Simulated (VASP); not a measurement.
A run of VASP 6.6.1 is set up as follows.

The input INCAR:

```
SYSTEM = Ga2Au2O3
  ALGO = Fast
  EDIFF = 1E-6
  ENCUT = 520
  GGA = PE
  ISIF = 2
  ISMEAR = 0
  LASPH = .TRUE.
  LCHARG = .FALSE.
  LREAL = .FALSE.
  LWAVE = .FALSE.
  NBANDS = 42
  NELM = 100
  PREC = Accurate
  SIGMA = 0.05
```

KPOINTS

```
k-points
0
G
  5 5 2
  0 0 0
```

POSCAR

```
Ga2Au2O3
1.0
    3.0488237397      0.0000000000      0.0000000000
   -1.5244118699      2.6403588102      0.0000000000
    0.0000000000      0.0000000000     12.4356072851
Ga Au O
2 2 3
Direct
    0.0335360064      0.9664201661      0.9849288193
    0.7882629208      1.2118186315      0.5317087335
    0.3623731041      0.6375735728      0.2457993349
    0.7396197627      0.2603983206      0.7268718602
    0.3660619937      0.6338952848      0.0647512407
    0.4522859900      0.5477937296      0.4685519466
    0.7023047998      0.2976561356      0.9027432069
```

Potentials or basis: VASP PAW PBE potentials, release 64 (Ga_d, Au, O).

Command:

```bash
$ cat potpaw_PBE.64/Ga_d/POTCAR potpaw_PBE.64/Au/POTCAR potpaw_PBE.64/O/POTCAR > POTCAR
$ mpirun -np 1 vasp_std > vasp.out
```

**Question.** Predict the pressure.

**Answer.** -2.1 GPa.

**Question.** What does it give for the largest force?

**Answer.** 0.149 eV/Å.

**Question.** What does it give for the band gap on the k mesh?

**Answer.** None (metal or under the smearing width).

Stress tensor (GPa, compression positive):
```
-2.92 -0.01  0.33
-0.01 -2.93 -0.19
 0.33 -0.19 -0.35
```

Caveat: the k mesh is coarse (spacing up to 0.48 Å⁻¹), so the values aren't converged. Spin-orbit coupling is left out, which matters for the levels of Au.

Run time: the PBE single point behind this (7 atoms in its input) took 2.5 min (wall time) on one MPI rank of Intel Xeon Platinum 8259CL (Skylake/Cascade Lake). The host was shared with other jobs.
